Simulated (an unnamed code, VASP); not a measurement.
# Cross-check of Cs2InAgCl6 between VASP and the unnamed code, part 2 of 2

Aim: how closely do two programs agree when they are given the same cell, functional and k mesh? Of the first pair: The two relaxations start from unlike cells of this crystal (the structure described is the unnamed code's start), so only their ends are compared.

VASP 6.6.1 and the unnamed code.

So far: Starting point; the unnamed code: relaxation of cell and atoms, BLYP with D3(BJ).

### 3. VASP: relaxation of cell and atoms, BLYP with D3(BJ)

Level of this step: BLYP with D3(BJ); plane waves and PAW (Cs_sv, In_d, Ag, Cl) (VASP).

Its own start cell and the same functional (in two slightly different forms), mesh and smearing now go to VASP, with its own data sets.

Lines of VASP's logs that name or quote its potential files are left out.

The input, INCAR:

```
SYSTEM = Cs2InAgCl6
PREC = Accurate
ENCUT = 500
EDIFF = 1E-07
NELM = 120
ISMEAR = 0
SIGMA = 0.02
LREAL = .FALSE.
ALGO = Normal
GGA = B5
ALDAX = 1
AGGAX = 1
AGGAC = 1
ALDAC = 0
IVDW = 12
VDW_S6 = 1
VDW_S8 = 2.6996
VDW_A1 = 0.4298
VDW_A2 = 4.2359
NBANDS = 52
LASPH = .TRUE.
LORBIT = 11
LWAVE = .FALSE.
LCHARG = .FALSE.
ISIF = 3
IBRION = 2
NSW = 80
EDIFFG = -0.005
GGA_COMPAT = .FALSE.
NELMIN = 4
EFERMI = MIDGAP
KPAR = 2
```

The input, POSCAR:

```
Cs2InAgCl6
1.0
    0.0000000000      5.2739923630      5.2739923630
    5.2739923630      0.0000000000      5.2739923630
    5.2739923630      5.2739923630      0.0000000000
Cs In Ag Cl
2 1 1 6
Direct
    0.2500000000      0.2500000000      0.2500000000
    0.7500000000      0.7500000000      0.7500000000
    0.0000000000      0.0000000000      0.0000000000
    0.5000000000      0.5000000000      0.5000000000
    0.7570475026      0.2429524974      0.2429524974
    0.2429524974      0.7570475026      0.2429524974
    0.2429524974      0.7570475026      0.7570475026
    0.7570475026      0.2429524974      0.7570475026
    0.2429524974      0.2429524974      0.7570475026
    0.7570475026      0.7570475026      0.2429524974
```

The input, KPOINTS:

```
Automatic mesh
0
Gamma
4 4 4
0 0 0
```

The projector-augmented-wave data sets are Cs_sv, In_d, Ag and Cl (PBE family, release 64).

Run with:

```console
mpirun -np 2 vasp_std
```

Numbers of over 12 decimals in the logs are rounded to 6 here.

Output:

```text
[banner, memory and clock lines left out]
running    2 mpi-ranks, on    1 nodes
 distrk:  each k-point on    1 cores,    2 groups
 distr:  one band on    1 cores,    1 groups

 POSCAR found type information on POSCAR CsInAgCl
 POSCAR found :  4 types and      10 ions
|                                                                             |
|               ----> ADVICE to this user running VASP <----                  |
|                                                                             |
|     You enforced a specific xc type in the INCAR file but a different       |
|     [... a line on the potential file left out ...]
|     I HOPE YOU KNOW WHAT YOU ARE DOING!                                     |
|                                                                             |

 LDA part: xc-table for (Slater(with rela. corr.)+VWN5), standard interpolation
 POSCAR, INCAR and KPOINTS ok, starting setup
 FFT: planning ... GRIDC
 FFT: planning ... GRID_SOFT
 FFT: planning ... GRID
 WAVECAR not read
 entering main loop
       N       E                     dE             d eps       ncg     rms          rms(c)
DAV:   1     0.759614103152E+03    0.75961E+03   -0.35914E+04   832   0.144E+03
DAV:   2     0.621520616181E+02   -0.69746E+03   -0.66998E+03  1044   0.328E+02
DAV:   3    -0.267394722239E+02   -0.88892E+02   -0.88113E+02   992   0.136E+02
DAV:   4    -0.305693197711E+02   -0.38298E+01   -0.38101E+01  1048   0.320E+01
DAV:   5    -0.307669336226E+02   -0.19761E+00   -0.19751E+00  1200   0.652E+00    0.945E+00
DAV:   6    -0.288537022075E+02    0.19132E+01   -0.47487E+00  1172   0.160E+01    0.678E+00
DAV:   7    -0.287326284933E+02    0.12107E+00   -0.12931E+00  1240   0.682E+00    0.348E+00
DAV:   8    -0.287350768750E+02   -0.24484E-02   -0.14265E-01  1056   0.186E+00    0.115E+00
DAV:   9    -0.287350095858E+02    0.67289E-04   -0.10457E-02  1168   0.829E-01    0.210E-01
DAV:  10    -0.287354199424E+02   -0.41036E-03   -0.22051E-03  1264   0.275E-01    0.156E-01
DAV:  11    -0.287355599561E+02   -0.14001E-03   -0.19394E-04   992   0.735E-02    0.359E-02
DAV:  12    -0.287355669638E+02   -0.70077E-05   -0.16109E-05  1232   0.345E-02    0.105E-02
DAV:  13    -0.287355666072E+02    0.35655E-06   -0.34404E-06  1212   0.961E-03    0.287E-03
DAV:  14    -0.287355667547E+02   -0.14751E-06   -0.28730E-07   760   0.339E-03    0.181E-03
DAV:  15    -0.287355667409E+02    0.13823E-07   -0.52941E-08   596   0.172E-03
   1 F= -.33915690E+02 E0= -.33915690E+02  d E =-.339157E+02
 curvature:   0.00 expect dE= 0.000E+00 dE for cont linesearch  0.000E+00
 trial: gam= 0.00000 g(F)=  0.676E-06 g(S)=  0.397E-04 ort = 0.000E+00 (trialstep = 0.100E+01)
 search vector abs. value=  0.403E-04
 bond charge predicted
       N       E                     dE             d eps       ncg     rms          rms(c)
DAV:   1    -0.287396334951E+02   -0.40667E-02   -0.82179E-03  1072   0.655E-01    0.129E-01
DAV:   2    -0.287393268487E+02    0.30665E-03   -0.80718E-04   928   0.223E-01    0.398E-02
DAV:   3    -0.287392848777E+02    0.41971E-04   -0.14741E-04  1112   0.849E-02    0.237E-02
DAV:   4    -0.287392774977E+02    0.73801E-05   -0.98135E-06  1184   0.322E-02    0.732E-03
DAV:   5    -0.287392753272E+02    0.21705E-05   -0.34654E-06  1096   0.124E-02    0.361E-03
DAV:   6    -0.287392746500E+02    0.67723E-06   -0.28898E-07   848   0.297E-03    0.109E-03
DAV:   7    -0.287392747600E+02   -0.11006E-06   -0.21051E-08   536   0.118E-03    0.527E-04
DAV:   8    -0.287392746896E+02    0.70387E-07   -0.96191E-09   536   0.818E-04
   2 F= -.33915721E+02 E0= -.33915721E+02  d E =-.311284E-04
 trial-energy change:   -0.000031  1 .order   -0.000021   -0.000040   -0.000002
 step:   1.0202(harm=  1.0523)  dis= 0.00008  next Energy=   -33.915721 (dE=-0.311E-04)
 reached required accuracy - stopping structural energy minimisation
```

OUTCAR, selected parts (step 3):

```text
ion  position               nearest neighbor table
   1  0.250  0.250  0.250-
   2  0.750  0.750  0.750-
   3  0.000  0.000  0.000-   5 2.56   6 2.56   7 2.56   8 2.56   9 2.56  10 2.56
   4  0.500  0.500  0.500-   5 2.71   6 2.71   7 2.71   8 2.71   9 2.71  10 2.71
   5  0.757  0.243  0.243-   3 2.56   4 2.71
   6  0.243  0.757  0.243-   3 2.56   4 2.71
   7  0.243  0.757  0.757-   3 2.56   4 2.71
   8  0.757  0.243  0.757-   3 2.56   4 2.71
   9  0.243  0.243  0.757-   3 2.56   4 2.71
  10  0.757  0.757  0.243-   3 2.56   4 2.71

  LATTYP: Found a face centered cubic cell.
 ALAT       =    10.5479847260

 Subroutine GETGRP returns: Found 48 space group operations
 (whereof 48 operations were pure point group operations)

The static configuration has the point symmetry O_h .

 Found      8 irreducible k-points:

   k-points           NKPTS =      8   k-points in BZ     NKDIM =      8   number of bands    NBANDS=     52

   dimension x,y,z NGX =    54 NGY =   54 NGZ =   54
   dimension x,y,z NGXF=   108 NGYF=  108 NGZF=  108

   ENCUT  =  500.0 eV  36.75 Ry    6.06 a.u.  13.60 13.60 13.60*2*pi/ulx,y,z

   NELECT =      84.0000    total number of electrons

 k-points in reciprocal lattice and weights: Automatic mesh
   0.00000000  0.00000000  0.00000000       0.016
   0.25000000  0.00000000  0.00000000       0.125
   0.50000000  0.00000000  0.00000000       0.062
   0.25000000  0.25000000  0.00000000       0.094
   0.50000000  0.25000000  0.00000000       0.375
  -0.25000000  0.25000000  0.00000000       0.188
   0.50000000  0.50000000  0.00000000       0.047
  -0.25000000  0.50000000  0.25000000       0.094

 Edisp (eV)   -5.18012

 average (electrostatic) potential at core
       1 -48.2303       2 -48.2303       3 -99.2563       4 -75.4286       5 -92.4082
       6 -92.4082       7 -92.4082       8 -92.4082       9 -92.4082      10 -92.4082

 E-fermi :   1.9467

 k-point     1 :       0.0000    0.0000    0.0000
  band No.  band energies     occupation
    ...
     38       0.5493      2.00000
     39       0.5493      2.00000
     40       0.5493      2.00000
     41       1.4941      2.00000
     42       1.4941      2.00000
     43       2.3993      0.00000
     44       6.7449      0.00000
     45       6.7839      0.00000
     46       6.7839      0.00000
     47       6.7839      0.00000
    ...

 k-point     2 :       0.2500    0.0000    0.0000
  band No.  band energies     occupation
    ...
     38       0.3928      2.00000
     39       0.3928      2.00000
     40       0.4615      2.00000
     41       1.2143      2.00000
     42       1.2143      2.00000
     43       3.1270      0.00000
     44       6.3001      0.00000
     45       7.2561      0.00000
     46       7.4115      0.00000
     47       7.4115      0.00000
    ...

 k-point     3 :       0.5000    0.0000    0.0000
  band No.  band energies     occupation
    ...
     38       0.3092      2.00000
     39       0.3420      2.00000
     40       0.3420      2.00000
     41       0.9702      2.00000
     42       0.9702      2.00000
     43       4.0613      0.00000
     44       5.4179      0.00000
     45       7.9380      0.00000
     46       8.1314      0.00000
     47       8.1389      0.00000
    ...

 Edisp (eV)   -5.17645

  Total       0.00371     0.00371     0.00371    -0.00000     0.00000     0.00000
  in kB       0.02022     0.02022     0.02022    -0.00000     0.00000     0.00000
  external pressure =        0.02 kB  Pullay stress =        0.00 kB

  energy-cutoff  :      500.00
  volume of cell :      293.61
      direct lattice vectors                 reciprocal lattice vectors
    -0.000000000  5.275324188  5.275324188    -0.094780905  0.094780905  0.094780905
     5.275324188  0.000000000  5.275324188     0.094780905 -0.094780905  0.094780905
     5.275324188  5.275324188  0.000000000     0.094780905  0.094780905 -0.094780905

 POSITION                                       TOTAL-FORCE (eV/Angst)
 -----------------------------------------------------------------------------------
      2.63766      2.63766      2.63766         0.000000      0.000000      0.000000
      7.91299      7.91299      7.91299        -0.000000      0.000000      0.000000
      5.27532     10.55065      5.27532         0.000000      0.000000      0.000000
      5.27532      5.27532      5.27532         0.000000      0.000000      0.000000
      2.56338      5.27532      5.27532        -0.001819      0.000000      0.000000
      5.27532      2.56338      5.27532         0.000000     -0.001819      0.000000
      7.98727      5.27532      5.27532         0.001819      0.000000      0.000000
      5.27532      7.98727      5.27532         0.000000      0.001819      0.000000
      5.27532      5.27532      2.56338         0.000000      0.000000     -0.001819
      5.27532      5.27532      7.98727         0.000000      0.000000      0.001819
 -----------------------------------------------------------------------------------
    total drift:                                0.000000      0.000000      0.000000

  FREE ENERGIE OF THE ION-ELECTRON SYSTEM (eV)
  ---------------------------------------------------
  free  energy   TOTEN  =       -33.9157207072 eV

  energy  without entropy=      -33.9157207072  energy(sigma->0) =      -33.91572071

 reached required accuracy - stopping structural energy minimisation

 total charge
# of ion       s       p       d       tot
------------------------------------------
    1        1.886   4.691   0.020   6.597
    2        1.886   4.691   0.020   6.597
    3        0.691   0.539   9.979  11.209
    4        0.195   0.152   9.356   9.703
    5        1.614   3.537   0.000   5.151
    6        1.614   3.537   0.000   5.151
    7        1.614   3.537   0.000   5.151
    8        1.614   3.537   0.000   5.151
    9        1.614   3.537   0.000   5.151
   10        1.614   3.537   0.000   5.151
--------------------------------------------------
tot         14.340  31.296  19.375  65.010

[... 3 further parts left out ...]
```

### 4. Comparison

Known differences besides the potentials themselves: the data sets hold 92 valence electrons in the unnamed code (on its default PAW (the set named soft_2) files) and 84 in VASP; the cutoff is 420 eV in the unnamed code and 500 eV in VASP; the unnamed code makes its cores anew for this functional, VASP keeps those of its PBE data sets; VASP's log shows a relativistic correction to its local exchange, the unnamed code's none; the unnamed code adds a Pulay correction to the stress that steers its cell, VASP none. Total energies have different zeros and are not compared.

Compared:

```tsv
quantity	unnamed code	VASP	difference
volume (Å³)	294.47	293.61	+0.29 %
edge a after relaxation, in the typed setting (Å)	7.468	7.460	+0.10 %
```

### 5. VASP: relaxation of cell and atoms, PBE with D3(BJ)

The relaxed volume is the usual yardstick between codes: in a stiff, nearly cubic crystal its relative difference is about their pressure difference at one cell divided by the bulk modulus.

Edit INCAR of step 3 so:

```diff
@@ -9,12 +9,4 @@
 ALGO = Normal
-GGA = B5
-ALDAX = 1
-AGGAX = 1
-AGGAC = 1
-ALDAC = 0
+GGA = PE
 IVDW = 12
-VDW_S6 = 1
-VDW_S8 = 2.6996
-VDW_A1 = 0.4298
-VDW_A2 = 4.2359
 NBANDS = 52
```

The input, POSCAR:

```
Cs2InAgCl6
1.0
    0.0000000000      5.2345000000      5.2345000000
    5.2345000000      0.0000000000      5.2345000000
    5.2345000000      5.2345000000      0.0000000000
Cs In Ag Cl
2 1 1 6
Direct
    0.2500000000      0.2500000000      0.2500000000
    0.7500000000      0.7500000000      0.7500000000
    0.0000000000      0.0000000000      0.0000000000
    0.5000000000      0.5000000000      0.5000000000
    0.7602099532      0.2397900468      0.2397900468
    0.2397900468      0.7602099532      0.2397900468
    0.2397900468      0.7602099532      0.7602099532
    0.7602099532      0.2397900468      0.7602099532
    0.2397900468      0.2397900468      0.7602099532
    0.7602099532      0.7602099532      0.2397900468
```

KPOINTS is that of step 3.

Run with:

```console
mpirun -np 2 vasp_std
```

Output:

```text
[banner, memory and clock lines left out]
running    2 mpi-ranks, on    1 nodes
[...]
LDA part: xc-table for (Slater+PW92), standard interpolation
 POSCAR, INCAR and KPOINTS ok, starting setup
[...]
entering main loop
       N       E                     dE             d eps       ncg     rms          rms(c)
DAV:   1     0.750130126048E+03    0.75013E+03   -0.36053E+04   832   0.146E+03
DAV:   2     0.616153773299E+02   -0.68851E+03   -0.65911E+03  1024   0.325E+02
DAV:   3    -0.291284477421E+02   -0.90744E+02   -0.89975E+02   992   0.137E+02
DAV:   4    -0.331463027477E+02   -0.40179E+01   -0.40007E+01  1032   0.327E+01
[...]
DAV:  14    -0.317765137365E+02    0.15660E-06   -0.10547E-06  1144   0.632E-03    0.121E-03
DAV:  15    -0.317765139553E+02   -0.21874E-06   -0.32430E-07   840   0.353E-03    0.122E-03
DAV:  16    -0.317765139089E+02    0.46404E-07   -0.56851E-08   648   0.166E-03
   1 F= -.34065691E+02 E0= -.34065691E+02  d E =-.340657E+02
[... from here on, the cycles between the ionic steps are left out ...]
   2 F= -.34098768E+02 E0= -.34098768E+02  d E =-.330778E-01
   3 F= -.34098894E+02 E0= -.34098894E+02  d E =-.332030E-01
   4 F= -.34102136E+02 E0= -.34102136E+02  d E =-.324252E-02
   5 F= -.34103796E+02 E0= -.34103796E+02  d E =-.490225E-02
   6 F= -.34103946E+02 E0= -.34103946E+02  d E =-.505233E-02
[...]
reached required accuracy - stopping structural energy minimisation
```

Hardware: 2 MPI ranks of Intel Xeon Platinum 8375C at 2.90GHz (Ice Lake), shared host.

Parts of OUTCAR (step 5):

```text
 Edisp (eV)   -2.27187

 Edisp (eV)   -2.26786

  Total       0.02717     0.02717     0.02717    -0.00000    -0.00000     0.00000
  in kB       0.15029     0.15029     0.15029    -0.00000    -0.00000     0.00000
  external pressure =        0.15 kB  Pullay stress =        0.00 kB

 POSITION                                       TOTAL-FORCE (eV/Angst)
 -----------------------------------------------------------------------------------
      2.62577      2.62577      2.62577         0.000000      0.000000      0.000000
      7.87732      7.87732      7.87732         0.000000      0.000000      0.000000
      0.00000      0.00000      0.00000         0.000000      0.000000      0.000000
      5.25155      5.25155      5.25155         0.000000      0.000000      0.000000
      2.54887      5.25155      5.25155         0.002834      0.000000      0.000000
      5.25155      2.54887      5.25155         0.000000      0.002834      0.000000
      7.95422      5.25155      5.25155        -0.002834      0.000000      0.000000
      5.25155      7.95422      5.25155         0.000000     -0.002834      0.000000
      5.25155      5.25155      2.54887         0.000000      0.000000      0.002834
      5.25155      5.25155      7.95422         0.000000      0.000000     -0.002834
 -----------------------------------------------------------------------------------
    total drift:                               -0.000000     -0.000000     -0.000000

  FREE ENERGIE OF THE ION-ELECTRON SYSTEM (eV)
  ---------------------------------------------------
  free  energy   TOTEN  =       -34.1039460105 eV

  energy  without entropy=      -34.1039460105  energy(sigma->0) =      -34.10394601

[... 2 parts as in an earlier step ...]

[... 2 further parts left out ...]
[key lines of the parts left out:]
E-fermi :   1.7955
```

### 6. The unnamed code: relaxation of cell and atoms, PBE with D3(BJ)

The same cell, functional, mesh and smearing now go to the unnamed code, which takes its cutoff from its data sets.

The cell is taken from a series of runs on this material, whose earlier steps may have relaxed, scaled, displaced or heated it; both programs get it as it stands.

The input, input.yaml:

```yaml
crystal:
  lattice:
    - [0.0, 5.2345, 5.2345]
    - [5.2345, 0.0, 5.2345]
    - [5.2345, 5.2345, 0.0]
  atoms:
    - { symbol: Cs, position: [0.25, 0.25, 0.25] }
    - { symbol: Cs, position: [0.75, 0.75, 0.75] }
    - { symbol: In, position: [0.0, 0.0, 0.0] }
    - { symbol: Ag, position: [0.5, 0.5, 0.5] }
    - { symbol: Cl, position: [0.76021, 0.23979, 0.23979] }
    - { symbol: Cl, position: [0.23979, 0.76021, 0.23979] }
    - { symbol: Cl, position: [0.23979, 0.76021, 0.76021] }
    - { symbol: Cl, position: [0.76021, 0.23979, 0.76021] }
    - { symbol: Cl, position: [0.23979, 0.23979, 0.76021] }
    - { symbol: Cl, position: [0.76021, 0.76021, 0.23979] }
kpoints:
  mp_grid: { grid: [4, 4, 4] }
hamiltonian:
  xc: pbe
  dispersion: d3bj
scf:
  occupations: { method: gaussian, width: 0.02 }
output:
  forces: true
  stress: true
  eigenvalues: true
  write_density: true
  write_potential: true
  elf: true
  volumetric_format: npy
relax:
  adjacent_minimum: "off"
  f_tol: 0.005
  max_steps: 60
  cell: { stress_tol: 0.03 }
```

Run with:

```console
dft run input.yaml --threads 8 --pin off --max-ram 16384MiB --backend cpu --events-out ev --progress --plain --runs-dir out
```

Output:

```text
[...]
Crystal: 10 atoms, lattice volume = 286.850 Å³
Basis set: ecut = 420 eV, 5601 PW (Γ), exchange–correlation on 100×100×100 points (8 copies of the dense FFT grid, shifted against one another)
Bands: 56, of which v1, the nominal top of the filled ones, is band 46 counted from 1 (45 counted from 0)
Symmetry: 48 space group operations
[...]
k-points: 8 of 64
[...]
- { symbol: Cs, position: [0.750000, 0.750000, 0.750000] }
[...]
- { symbol: Ag, position: [0.5, 0.5, 0.5] }
    - { symbol: Cl, position: [0.757386, 0.242614, 0.242614] }
    - { symbol: Cl, position: [0.242614, 0.757386, 0.242614] }
    - { symbol: Cl, position: [0.242614, 0.757386, 0.757386] }
    - { symbol: Cl, position: [0.757386, 0.242614, 0.757386] }
    - { symbol: Cl, position: [0.242614, 0.242614, 0.757386] }
    - { symbol: Cl, position: [0.757386, 0.757386, 0.242614] }
[key lines of the parts left out:]
SCF converged after 5 iterations
Free energy (F): -31023.073589 eV
Fermi energy:    4.566335 eV
P = ⅓ Tr σ = 0.0071 GPa (0.071 kbar)
```

It took 6.3 s on 8 threads of Arm Neoverse V2, shared host; peak memory 1.1 GiB.

### 7. Comparison

What differs besides the data sets and the points named for the pairs above, as far as they apply: the data sets hold 92 valence electrons in the unnamed code (on its default PAW (the set named soft_2) files) and 84 in VASP. Total energies have different zeros and are not compared.

Both answers:

```tsv
quantity	unnamed code	VASP	difference
volume (Å³)	290.26	289.66	+0.21 %
edge a after relaxation, in the typed setting (Å)	7.432	7.427	+0.07 %
```

### 8. Results

```json
{
 "difference in volume (relaxation of cell and atoms, BLYP with D3(BJ))": "0.29 %",
 "difference in volume (relaxation of cell and atoms, PBE with D3(BJ))": "0.21 %"
}
```

What this shows: The difference in volume is 0.29 % (relaxation of cell and atoms, BLYP with D3(BJ)), within the 1.2 % picked in this series as the mark of a large difference, as far as the stopping tolerances let one tell. The data sets hold unlike numbers of valence electrons (92 in the unnamed code and 84 in VASP), so part of the differences may come from the potentials. 1 further pair of this series is not shown here. How closely two codes agree says nothing of how well the functional describes the real material.

[Lines on the potential files, build, host, timing and source positions are cut from VASP's logs without a mark.]

[Logs are printed without paths, hosts, clocks, repeated set-up lines and the standing remarks that a program may print on its own settings, such as how far it seeks lower states.]

[Hosts, paths, dates, database ids (printed as entryN), source tags and the programs' standing remarks are cut or masked in the printed files.]

[VASP runs that did not converge can be left out without a line of their own.]
